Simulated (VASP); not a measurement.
# LuP (Fm-3m) in VASP: a series of runs, part 2 of 2

VASP 6.6.1. Earlier steps stand in the parts before.

**3. Single point, PBEsol**

This run uses another cell than the first one, of 20.00 Å³/atom, 1.010 times its volume.

INCAR reads:

```
SYSTEM = LuP
PREC     = Accurate       ! precision mode
ENCUT    = 520            ! plane-wave cutoff, eV
EDIFF    = 1E-6           ! SCF threshold, eV
ISMEAR   = -1             ! smearing method
SIGMA    = 0.05           ! smearing width, eV
LREAL    = .False.        ! projectors in reciprocal space
LASPH    = .True.         ! aspherical terms in the spheres
NELM     = 100            ! most SCF steps
ALGO     = Normal         ! electronic algorithm
ISIF     = 2              ! what is computed and relaxed
LWAVE    = .False.        ! write WAVECAR
LCHARG   = .False.        ! write CHGCAR
GGA      = PS             ! functional
NBANDS   = 22             ! bands
```

KPOINTS reads:

```
regular mesh
0
Gamma
  16 16 16
  0 0 0
```

POSCAR reads:

```
LuP
1.0
    0.0000000000      2.7142059356      2.7142059356
    2.7142059356      0.0000000000      2.7142059356
    2.7142059356      2.7142059356      0.0000000000
Lu P
1 1
Direct
    0.0000000000      0.0000000000      0.0000000000
    0.5000000000      0.5000000000      0.5000000000
```

Potentials or basis: VASP PAW PBE potentials, release 64 (Lu, P).

The run is started by

```bash
> cat potpaw_PBE.64/Lu/POTCAR potpaw_PBE.64/P/POTCAR > POTCAR
> mpirun -np 1 vasp_std > vasp.out
```

OUTCAR:

```text
SYSTEM = LuP
   PREC = Accurate
   ENCUT = 520
   EDIFF = 1E-6
   ISMEAR = -1
   LREAL = .False.
   LASPH = .True.
   NELM = 100
   ISIF = 2
   GGA = PS

 ion  position               nearest neighbor table
   1  0.000  0.000  0.000-   2 2.71   2 2.71   2 2.71   2 2.71   2 2.71   2 2.71
   2  0.500  0.500  0.500-   1 2.71   1 2.71   1 2.71   1 2.71   1 2.71   1 2.71

  LATTYP: Found a face centered cubic cell.
 ALAT       =     5.4284118712

  Lattice vectors:

[... 785 lines left out ...]
 [... further k-points ...]

------------------------ aborting loop because EDIFF is reached ----------------------------------------

  FORCE on cell =-STRESS in cart. coord.  units (eV):
  Direction    XX          YY          ZZ          XY          YZ          ZX
  --------------------------------------------------------------------------------------
  -------------------------------------------------------------------------------------
  Total        0.3327750      0.3327750      0.3327750     -0.0000000      0.0000000      0.0000000
  in kB       13.3322343     13.3322343     13.3322343     -0.0000000      0.0000000      0.0000000
  external PRESSURE =      13.3322343 kB  Pullay stress =       0.0000000 kB

 VOLUME and BASIS-vectors are now :
 -----------------------------------------------------------------------------
  energy-cutoff  :      520.00
  volume of cell :       39.99
      direct lattice vectors                 reciprocal lattice vectors
     0.000000000  2.714205936  2.714205936    -0.184215941  0.184215941  0.184215941
     2.714205936  0.000000000  2.714205936     0.184215941 -0.184215941  0.184215941
     2.714205936  2.714205936  0.000000000     0.184215941  0.184215941 -0.184215941

 POSITION                                       TOTAL-FORCE (eV/Angst)
 -----------------------------------------------------------------------------------
      0.00000      0.00000      0.00000         0.000000     -0.000000     -0.000000
      2.71421      2.71421      2.71421        -0.000000      0.000000      0.000000
 -----------------------------------------------------------------------------------
    total drift:                               -0.000000      0.000000      0.000000

  FREE ENERGIE OF THE ION-ELECTRON SYSTEM (eV)
  ---------------------------------------------------
  free  energy   TOTEN  =       -13.9095578560 eV

  energy  without entropy=      -13.9074264413  energy(sigma->0) =      -13.90849215
```

OSZICAR:

```text
N       E                     dE             d eps       ncg     rms          rms(c)
DAV:   1     0.130034047211E+03    0.13003E+03   -0.12074E+04  8562   0.441E+03
DAV:   2    -0.314176827282E+01   -0.13318E+03   -0.12679E+03  7274   0.474E+02
DAV:   3    -0.139590157434E+02   -0.10817E+02   -0.10666E+02  7364   0.841E+01
DAV:   4    -0.143900011615E+02   -0.43099E+00   -0.42941E+00  9004   0.152E+01
DAV:   5    -0.144021695306E+02   -0.12168E-01   -0.12166E-01  8378   0.243E+00    0.669E+00
DAV:   6    -0.139405638902E+02    0.46161E+00   -0.10278E+00 11136   0.451E+01    0.367E+00
DAV:   7    -0.139144759249E+02    0.26088E-01   -0.31535E-01  8038   0.416E+00    0.160E+00
DAV:   8    -0.139094176595E+02    0.50583E-02   -0.29784E-02 10626   0.193E+00    0.282E-01
DAV:   9    -0.139094606008E+02   -0.42941E-04   -0.19387E-03  9884   0.569E-01    0.102E-01
DAV:  10    -0.139095456503E+02   -0.85049E-04   -0.16467E-04  9296   0.102E-01    0.398E-02
DAV:  11    -0.139095579233E+02   -0.12273E-04   -0.25606E-05 10058   0.613E-02    0.692E-03
DAV:  12    -0.139095578560E+02    0.67263E-07   -0.12940E-06  6290   0.182E-02
   1 F= -.13909558E+02 E0= -.13908492E+02  d E =-.213141E-02
```

It took 81 s on 1 thread of Intel Xeon Platinum 8559C (Emerald Rapids), shared host; peak memory 0.28 GiB.

Results:

| Property | Result |
| --- | --- |
| Free energy | -13.9096 eV |
| Pressure | 1.3 GPa |
| Band gap on the k mesh | zero (band 15 reaches 5.07 eV, above the bottom of band 16 at 3.66 eV) |

Caveat: the PAW data sets were made with another functional, which shifts forces and pressure a little; spin-orbit coupling is left out, which moves the levels of the heavy elements.

**4. Single point, PBEsol**

This run uses another cell than the first one, of 20.21 Å³/atom, 1.021 times its volume.

INCAR reads:

```
SYSTEM = LuP
  PREC = Accurate
  ENCUT = 520
  EDIFF = 1E-6
  ISMEAR = -1
  SIGMA = 0.05
  LREAL = .FALSE.
  LASPH = .TRUE.
  NELM = 80
  ALGO = Normal
  ISIF = 2
  LWAVE = .FALSE.
  LCHARG = .FALSE.
  GGA = PS
  NBANDS = 22
```

KPOINTS reads:

```
Automatic mesh
0
G
  16 16 16
  0 0 0
```

POSCAR reads:

```
LuP
1.0
    0.0000000000      2.7236806390      2.7236806390
    2.7236806390      0.0000000000      2.7236806390
    2.7236806390      2.7236806390      0.0000000000
Lu P
1 1
Direct
    0.0000000000      0.0000000000      0.0000000000
    0.5000000000      0.5000000000      0.5000000000
```

Potentials or basis: VASP PAW PBE potentials, release 64 (Lu, P).

The run is started by

```bash
> cat potpaw_PBE.64/Lu/POTCAR potpaw_PBE.64/P/POTCAR > POTCAR
> mpirun -np 1 vasp_std > vasp.out
```

OUTCAR:

```text
SYSTEM = LuP
   PREC = Accurate
   ENCUT = 520
   EDIFF = 1E-6
   ISMEAR = -1
   LREAL = .FALSE.
   LASPH = .TRUE.
   NELM = 80
   ISIF = 2
   GGA = PS

 ion  position               nearest neighbor table
   1  0.000  0.000  0.000-   2 2.72   2 2.72   2 2.72   2 2.72   2 2.72   2 2.72
   2  0.500  0.500  0.500-   1 2.72   1 2.72   1 2.72   1 2.72   1 2.72   1 2.72

  LATTYP: Found a face centered cubic cell.
 ALAT       =     5.4473612780

  Lattice vectors:

[... 785 lines left out ...]
 [... further k-points ...]

------------------------ aborting loop because EDIFF is reached ----------------------------------------

  FORCE on cell =-STRESS in cart. coord.  units (eV):
  Direction    XX          YY          ZZ          XY          YZ          ZX
  --------------------------------------------------------------------------------------
  -------------------------------------------------------------------------------------
  Total        0.0821487      0.0821487      0.0821487      0.0000000      0.0000000     -0.0000000
  in kB        3.2569634      3.2569634      3.2569634      0.0000000      0.0000000     -0.0000000
  external PRESSURE =       3.2569634 kB  Pullay stress =       0.0000000 kB

 VOLUME and BASIS-vectors are now :
 -----------------------------------------------------------------------------
  energy-cutoff  :      520.00
  volume of cell :       40.41
      direct lattice vectors                 reciprocal lattice vectors
     0.000000000  2.723680639  2.723680639    -0.183575120  0.183575120  0.183575120
     2.723680639  0.000000000  2.723680639     0.183575120 -0.183575120  0.183575120
     2.723680639  2.723680639  0.000000000     0.183575120  0.183575120 -0.183575120

 POSITION                                       TOTAL-FORCE (eV/Angst)
 -----------------------------------------------------------------------------------
      0.00000      0.00000      0.00000         0.000000      0.000000      0.000000
      2.72368      2.72368      2.72368         0.000000     -0.000000     -0.000000
 -----------------------------------------------------------------------------------
    total drift:                               -0.000000      0.000000      0.000000

  FREE ENERGIE OF THE ION-ELECTRON SYSTEM (eV)
  ---------------------------------------------------
  free  energy   TOTEN  =       -13.9120030547 eV

  energy  without entropy=      -13.9099094723  energy(sigma->0) =      -13.91095626
```

stdout:

```text
POSCAR found type information on POSCAR LuP
 POSCAR found :  2 types and       2 ions
 scaLAPACK will be used
 -----------------------------------------------------------------------------
|                                                                             |
|                                                                             |
|     You enforced a specific xc type in the INCAR file but a different       |
|     I HOPE YOU KNOW WHAT YOU ARE DOING!                                     |
|                                                                             |
 -----------------------------------------------------------------------------

 LDA part: xc-table for (Slater+PW92), standard interpolation
 POSCAR, INCAR and KPOINTS ok, starting setup
 FFT: planning ... GRIDC
 FFT: planning ... GRID_SOFT
 FFT: planning ... GRID
 WAVECAR not read
 entering main loop
```

Run time: 71 s. Hardware: 1 thread of Intel Xeon Platinum 8559C (Emerald Rapids), shared host; peak memory 0.28 GiB.

Results:

```yaml
Free_energy: -13.9120 eV
Pressure: 0.3 GPa
Band_gap_on_the_k_mesh: zero (band 15 reaches 4.98 eV, above the bottom of band 16 at 3.58 eV)
```

Levels at points of the mesh, in eV from the Fermi level:
```
           k point  band 13  band 14  band 15  band 16  band 17  band 18
(0.00, 0.00, 0.00)     0.71     0.71     0.71     1.55     1.55     1.55
(0.50, 0.00, 0.00)    -4.25    -2.20    -2.20     4.12     4.89     4.89
(0.50, 0.50, 0.00)    -3.15    -0.73    -0.69    -0.69     3.47     3.81
```

Caveat: the PAW data sets were made with another functional, which shifts forces and pressure a little; spin-orbit coupling is left out, which moves the levels of the heavy elements.

**5. Summary**

| cell | gap on the mesh (eV) | pressure (GPa) |
| --- | --- | --- |
| a = 3.826 Å, angles 60.0°, 2 atoms | none | 2.4 |
| a = 3.838 Å, angles 60.0°, 2 atoms | none | 1.3 |
| a = 3.852 Å, angles 60.0°, 2 atoms | none | 0.3 |

Alike in all rows: task single point; level PBEsol; potentials or basis VASP PAW PBE potentials, release 64 (Lu, P); no spin polarisation; k mesh 16 × 16 × 16; cutoff (eV) 520; smearing fermi-dirac 0.05 eV.

Caveats: the PAW data sets were made with another functional, which shifts forces and pressure a little; spin-orbit coupling is left out, which moves the levels of the heavy elements.

Total energies depend on the potentials used, so only differences within one code and one set of settings carry meaning.
